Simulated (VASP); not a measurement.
# Driving VASP from ASE on CuPd (Skaergaardite)

Do ASE scripts that read CuPd (Skaergaardite) from different structure formats give one answer, and do several routes find one equilibrium volume? All runs use PBEsol. Left out of this account: 1 further run (self-consistent run: a reference on another mesh). The start is a cell from a database of measured crystal structures.

Main program and level: VASP 6.6.1; PBEsol; plane waves and PAW (Cu, Pd).

Report form: the programs' logs are mostly left out.

The database entry behind the starting cell differs from later determinations by our own check (about 0.35 % long), so it need not match the best structure at ambient conditions.

### 1. The starting structure

The structure is cubic, space group Pm-3m (No. 221). The conventional cell has a = 2.988 Å, b = 2.988 Å, c = 2.988 Å, α = 90.00°, β = 90.00°, γ = 90.00°. Nearest to Cu lie 8 Pd at 2.59 Å. Nearest to Pd lie 8 Cu at 2.59 Å. Farther neighbours are not listed.

Coordinates:

```xyz
2
Lattice="2.9880 0.0000 0.0000 0.0000 2.9880 0.0000 0.0000 0.0000 2.9880" Properties=species:S:1:pos:R:3 pbc="T T T"
Cu    0.0000    0.0000    0.0000
Pd    1.4940    1.4940    1.4940
```

### 2. Self-consistent run (PBEsol, through ASE)

A single point through ASE, with the structure read from an extended xyz file.

The input, run.py:

```python
import numpy as np
from ase.calculators.vasp import Vasp
from ase.io import read
from ase.dft.bandgap import bandgap

atoms = read('CuPd.xyz')

calc = Vasp(
    xc='pbesol',
    pp='PBE',
    prec='Accurate',
    encut=400,
    ediff=1e-06,
    nelm=100,
    ismear=-1,
    sigma=0.05,
    lreal=False,
    algo='Normal',
    nbands=16,
    lasph=True,
    lorbit=11,
    lwave=False,
    lcharg=False,
    kpar=2,
    isif=2,
    pp_version='64',
    setups={'Cu': '', 'Pd': ''},
    kpts=(13, 13, 13),
    gamma=True,
    txt='vasp.out',
)
atoms.calc = calc

print("energy (eV):", round(atoms.get_potential_energy(), 6))
print("Fermi level (eV):", round(calc.get_fermi_level(), 4))
print("forces (eV/A):")
print(np.round(atoms.get_forces(), 4))
print("stress (GPa, Voigt, tension positive):", np.round(atoms.get_stress() * 160.21766, 3))
gap, p1, p2 = bandgap(calc, direct=False)
print("gap on the mesh (eV):", round(gap, 4))
```

The input, CuPd.xyz:

```xyz
2
Lattice="2.9880000000 0.0000000000 0.0000000000 0.0000000000 2.9880000000 0.0000000000 0.0000000000 0.0000000000 2.9880000000" Properties=species:S:1:pos:R:3 pbc="T T T"
Cu     0.0000000000      0.0000000000      0.0000000000
Pd     1.4940000000      1.4940000000      1.4940000000
```

The projector-augmented-wave data sets are Cu and Pd (PBE family, release 64).

Started as:

```bash
$ export ASE_VASP_COMMAND="mpirun -np 2 vasp_std"
$ python run.py
```

Run time: 8.2 s. Hardware: 2 MPI ranks of Intel Xeon 6975P-C (Granite Rapids), shared host; peak memory 0.27 GiB.

This run has no spin polarisation. Its electron count is odd, so without a moment it is a metal by construction. The PAW data sets were made with PBE, which is usual practice but a small mismatch for other functionals. At this level the cell is under a tension of 4.8 GPa, so at these settings it is away from equilibrium.

This step gave:

```yaml
scf_cycles: 14
electrons: 21
bands: 16
irreducible_k_points: 84
symmetry_operations: 48
free_energy_toten: -10.49 eV
energy_at_zero_smearing: -10.48 eV
fermi_energy: 8.170 eV
pressure: -4.839 GPa
metallic: yes
```

The pressure is -4.84 GPa and the largest force 0.000 eV/Å, so the cell is not at a minimum at these settings.

### 3. Self-consistent run (PBEsol, through ASE), try 2

The single point through ASE, with the structure read from a CIF with its space group. The mesh changes to 8×8×8, so this is no clean test of the format.

run.py: that of step 2 with these lines changed.

```diff
@@ -5,3 +5,3 @@
 
-atoms = read('CuPd.xyz')
+atoms = read('CuPd.cif')
 
@@ -27,3 +27,3 @@
     setups={'Cu': '', 'Pd': ''},
-    kpts=(13, 13, 13),
+    kpts=(8, 8, 8),
     gamma=True,
```

The input, CuPd.cif:

```cif
data_CuPd
_cell_length_a 2.98800000
_cell_length_b 2.98800000
_cell_length_c 2.98800000
_cell_angle_alpha 90.00000000
_cell_angle_beta 90.00000000
_cell_angle_gamma 90.00000000
_space_group_name_H-M_alt 'Pm-3m'
_space_group_name_Hall '-P 4 2 3'
_space_group_IT_number 221
loop_
_space_group_symop_operation_xyz
'x,y,z'
'-x,-y,-z'
'-y,x,z'
'y,-x,-z'
'-x,-y,z'
'x,y,-z'
'y,-x,z'
'-y,x,-z'
'x,-y,-z'
'-x,y,z'
'-y,-x,-z'
'y,x,z'
'-x,y,-z'
'x,-y,z'
'y,x,-z'
'-y,-x,z'
'z,x,y'
'-z,-x,-y'
'z,-y,x'
'-z,y,-x'
'z,-x,-y'
'-z,x,y'
'z,y,-x'
'-z,-y,x'
'-z,x,-y'
'z,-x,y'
'-z,-y,-x'
'z,y,x'
'-z,-x,y'
'z,x,-y'
'-z,y,x'
'z,-y,-x'
'y,z,x'
'-y,-z,-x'
'x,z,-y'
'-x,-z,y'
'-y,z,-x'
'y,-z,x'
'-x,z,y'
'x,-z,-y'
'-y,-z,x'
'y,z,-x'
'-x,-z,-y'
'x,z,y'
'y,-z,-x'
'-y,z,x'
'x,-z,y'
'-x,z,-y'
loop_
_atom_site_label
_atom_site_type_symbol
_atom_site_symmetry_multiplicity
_atom_site_Wyckoff_symbol
_atom_site_fract_x
_atom_site_fract_y
_atom_site_fract_z
_atom_site_occupancy
Cu1 Cu 1 a 0.0000000000 0.0000000000 0.0000000000 1
Pd1 Pd 1 b 0.5000000000 0.5000000000 0.5000000000 1
```

Elapsed: 4.2 s, on 2 MPI ranks; peak memory 0.23 GiB.

The k-mesh is coarse for a metal.

Numbers from this step:

```
irreducible k-points    : 35
energy at zero smearing : -10.49 eV
Fermi energy            : 8.165 eV
pressure                : -4.768 GPa
```

The energy lies -1.60 meV an atom from the first script, on another mesh.

### 4. Full relaxation (PBEsol, through ASE)

Properties are meant for the cell that this level of theory prefers, so cell and atoms are relaxed first (ISIF = 3) until forces and stress are small; EDIFFG sets the threshold.

run.py: that of step 3 with these lines changed.

```diff
@@ -3,3 +3,2 @@
 from ase.io import read
-from ase.dft.bandgap import bandgap
 
@@ -24,6 +23,9 @@
     kpar=2,
-    isif=2,
+    ibrion=2,
+    nsw=60,
+    isif=3,
+    ediffg=-0.01,
     pp_version='64',
     setups={'Cu': '', 'Pd': ''},
-    kpts=(8, 8, 8),
+    kpts=(13, 13, 13),
     gamma=True,
@@ -38,3 +40,5 @@
 print("stress (GPa, Voigt, tension positive):", np.round(atoms.get_stress() * 160.21766, 3))
-gap, p1, p2 = bandgap(calc, direct=False)
-print("gap on the mesh (eV):", round(gap, 4))
+print("cell (A, degrees):", np.round(atoms.cell.cellpar(), 4))
+print("volume (A^3):", round(atoms.get_volume(), 4))
+print("positions:")
+print(np.round(atoms.get_scaled_positions(), 5))
```

The input, CuPd.cif:

```cif
data_CuPd
_cell_length_a 2.98800000
_cell_length_b 2.98800000
_cell_length_c 2.98800000
_cell_angle_alpha 90.00000000
_cell_angle_beta 90.00000000
_cell_angle_gamma 90.00000000
_space_group_name_H-M_alt 'P1'
_space_group_name_Hall 'P 1'
_space_group_IT_number 1
loop_
_space_group_symop_operation_xyz
'x,y,z'
loop_
_atom_site_label
_atom_site_type_symbol
_atom_site_symmetry_multiplicity
_atom_site_Wyckoff_symbol
_atom_site_fract_x
_atom_site_fract_y
_atom_site_fract_z
_atom_site_occupancy
Cu1 Cu 1 a 0.0000000000 0.0000000000 0.0000000000 1
Pd1 Pd 1 a 0.5000000000 0.5000000000 0.5000000000 1
```

Elapsed: 18 s, on 2 MPI ranks; peak memory 0.28 GiB; 30 s of CPU time.

The run keeps the 48 symmetry operations of its start, so it cannot find a distortion of lower symmetry.

Step by step:

```
step  energy less that of the first step (eV)  largest force (eV/Å)  pressure (GPa)  volume (Å³)
   1                                   0.0000                0.0000           -4.84        26.68
   2                                   0.0033                0.0000            6.14        25.15
   3                                  -0.0116                0.0000           -0.06        25.95
```

```
conventional cell, symmetrised  before  after  change
                         a (Å)   2.988  2.960  -0.9 %
                         b (Å)   2.988  2.960  -0.9 %
                         c (Å)   2.988  2.960  -0.9 %
              volume (Å³/atom)   13.34  12.97  -2.7 %
```

Final coordinates:

```xyz
2
Lattice="2.9604 0.0000 0.0000 0.0000 2.9604 0.0000 0.0000 0.0000 2.9604" Properties=species:S:1:pos:R:3 pbc="T T T"
Cu    0.0000    0.0000    0.0000
Pd    1.4802    1.4802    1.4802
```

This step gave:

```
irreducible k-points            : 84
free energy (TOTEN)             : -10.50 eV
energy at zero smearing         : -10.50 eV
Fermi energy                    : 8.579 eV
pressure                        : -0.05815 GPa
SCF cycles over all ionic steps : 31
```

It ends with forces that vanish by symmetry and a pressure of -0.06 GPa.

### 5. Energy against volume, from ASE (PBEsol)

An ASE loop scales the volume and fits the energies, which gives the bulk modulus from energies alone.

The input, run.py:

```python
import numpy as np
from ase.calculators.vasp import Vasp
from ase.io import read
from ase.eos import EquationOfState
from ase.units import GPa

atoms = read('structure.vasp')

calc = Vasp(
    xc='pbesol',
    pp='PBE',
    prec='Accurate',
    encut=400,
    ediff=1e-06,
    nelm=100,
    ismear=-1,
    sigma=0.05,
    lreal=False,
    algo='Normal',
    nbands=16,
    lasph=True,
    lorbit=11,
    lwave=False,
    lcharg=False,
    kpar=2,
    isif=2,
    pp_version='64',
    setups={'Cu': '', 'Pd': ''},
    kpts=(13, 13, 13),
    gamma=True,
    txt='vasp.out',
)
atoms.calc = calc

cell, volumes, energies = atoms.get_cell(), [], []
for x in [0.94, 0.96, 0.98, 1.0, 1.02, 1.04, 1.06]:
    atoms.set_cell(cell * x ** (1 / 3), scale_atoms=True)
    volumes.append(atoms.get_volume())
    energies.append(atoms.get_potential_energy())
    print(f"{x:.2f}  V = {volumes[-1]:.4f} A^3  E = {energies[-1]:.6f} eV")
v0, e0, b0 = EquationOfState(volumes, energies, eos="birchmurnaghan").fit()
print(f"V0 = {v0:.4f} A^3  E0 = {e0:.6f} eV  B0 = {b0 / GPa:.2f} GPa")
```

The input, structure.vasp:

```
CuPd
1.0
    2.9880000000      0.0000000000      0.0000000000
    0.0000000000      2.9880000000      0.0000000000
    0.0000000000      0.0000000000      2.9880000000
Cu Pd
1 1
Direct
    0.0000000000      0.0000000000      0.0000000000
    0.5000000000      0.5000000000      0.5000000000
```

Elapsed: 49 s, on 2 MPI ranks; peak memory 0.27 GiB.

This step gave:

```yaml
bulk_modulus: 182.5 GPa
equilibrium_volume_of_the_fit: 13.02 Å³/atom
```

The fitted volume lies +0.33 % from the relaxed one.

### 6. BFGS in ASE (PBEsol)

Here ASE drives the relaxation and calls VASP for forces and stress at each step.

The input, run.py:

```python
import numpy as np
from ase.calculators.vasp import Vasp
from ase import Atoms
from ase.optimize import BFGS
from ase.filters import FrechetCellFilter

atoms = Atoms(['Cu', 'Pd'],
              cell=[[2.988, 0.0, 0.0], [0.0, 2.988, 0.0], [0.0, 0.0, 2.988]],
              scaled_positions=[[0.0, 0.0, 0.0], [0.5, 0.5, 0.5]],
              pbc=True)

calc = Vasp(
    xc='pbesol',
    pp='PBE',
    prec='Accurate',
    encut=400,
    ediff=1e-06,
    nelm=100,
    ismear=-1,
    sigma=0.05,
    lreal=False,
    algo='Normal',
    nbands=16,
    lasph=True,
    lorbit=11,
    lwave=False,
    lcharg=False,
    kpar=2,
    isif=2,
    pp_version='64',
    setups={'Cu': '', 'Pd': ''},
    kpts=(13, 13, 13),
    gamma=True,
    txt='vasp.out',
)
atoms.calc = calc

BFGS(FrechetCellFilter(atoms)).run(fmax=0.02, steps=30)
print("cell (A, degrees):", np.round(atoms.cell.cellpar(), 4))
print("volume (A^3):", round(atoms.get_volume(), 4))
print("energy (eV):", round(atoms.get_potential_energy(), 6))
print("Fermi level (eV):", round(calc.get_fermi_level(), 4))
print("forces (eV/A):")
print(np.round(atoms.get_forces(), 4))
print("stress (GPa, Voigt, tension positive):", np.round(atoms.get_stress() * 160.21766, 3))
```

The job ended after 18 s (2 MPI ranks; peak memory 0.26 GiB; 31 s of CPU time).

Numbers from this step:

- optimizer steps: 2
- volume after bfgs: 12.97 Å³/atom

### 7. Side by side

| run | atoms | mesh | energy (eV/atom) | pressure (GPa) |
| --- | --- | --- | --- | --- |
| ASE, structure read from an extended xyz file | 2 | 13×13×13 | -5.24174 | -4.839 |
| ASE, structure read from a CIF with its space group | 2 | 8×8×8 | -5.24334 | -4.768 |

### 8. Total energy, forces and stress (PBEsol, through ASE), changed input

This run is made with a changed input; what comes of it follows.

run.py: that of step 6 with these lines changed.

```diff
@@ -3,4 +3,3 @@
 from ase import Atoms
-from ase.optimize import BFGS
-from ase.filters import FrechetCellFilter
+from ase.dft.bandgap import bandgap
 
@@ -17,4 +16,4 @@
     ediff=1e-06,
-    nelm=100,
-    ismear=-1,
+    nelm=81,
+    ismear=-5,
     sigma=0.05,
@@ -31,3 +30,3 @@
     setups={'Cu': '', 'Pd': ''},
-    kpts=(13, 13, 13),
+    kpts=(1, 1, 1),
     gamma=True,
@@ -37,5 +36,2 @@
 
-BFGS(FrechetCellFilter(atoms)).run(fmax=0.02, steps=30)
-print("cell (A, degrees):", np.round(atoms.cell.cellpar(), 4))
-print("volume (A^3):", round(atoms.get_volume(), 4))
 print("energy (eV):", round(atoms.get_potential_energy(), 6))
@@ -45 +41,3 @@
 print("stress (GPa, Voigt, tension positive):", np.round(atoms.get_stress() * 160.21766, 3))
+gap, p1, p2 = bandgap(calc, direct=False)
+print("gap on the mesh (eV):", round(gap, 4))
```

Elapsed: 3.6 s, on 2 MPI ranks.

The input was rejected at the start.

VASP's message: “IBZKPT: tetrahedron method fails for NKPT<4. NKPT = 1”. No number of this run is used.

The fault in the input: tetrahedra on too few k points (ISMEAR = -5 and k-mesh = [1, 1, 1]). Use more k-points.

### 9. Outcome

| Property | Result |
| --- | --- |
| energy, ASE, structure read from an extended xyz file | -5.24174 eV/atom |
| energy, ASE, structure read from a CIF with its space group | -5.24334 eV/atom |
| volume from VASP's own relaxation | 12.97 Å³/atom |
| volume from the fit of the ASE volume loop | 13.02 Å³/atom |
| volume from BFGS in ASE | 12.97 Å³/atom |

In words: With the structure read from a CIF with its space group, ASE's run differs from the first script by -1.6 meV an atom, which comes from its other mesh. The routes to the equilibrium volume agree within 0.36 %. VASP's relaxation keeps the plane waves of its start, while ASE starts VASP afresh at each cell, and a loop at fixed shape can't relax anything but the volume. With an odd electron count and no spin the cell is a metal by construction.

[Lines on the potential files, build, host, timing and source positions are cut from VASP's logs without a mark.]

[Logs are printed without paths, hosts, clocks, repeated set-up lines and the standing remarks that a program may print on its own settings, such as how far it seeks lower states.]

[Hosts, paths, dates, database ids (printed as entryN), source tags and the programs' standing remarks are cut or masked in the printed files.]

[A measured line is paired with the nearest computed mode of its activity, which favours agreement.]

[In band tables of VASP the shares of atoms and orbitals are scaled to a sum of 1 inside the atoms' spheres.]
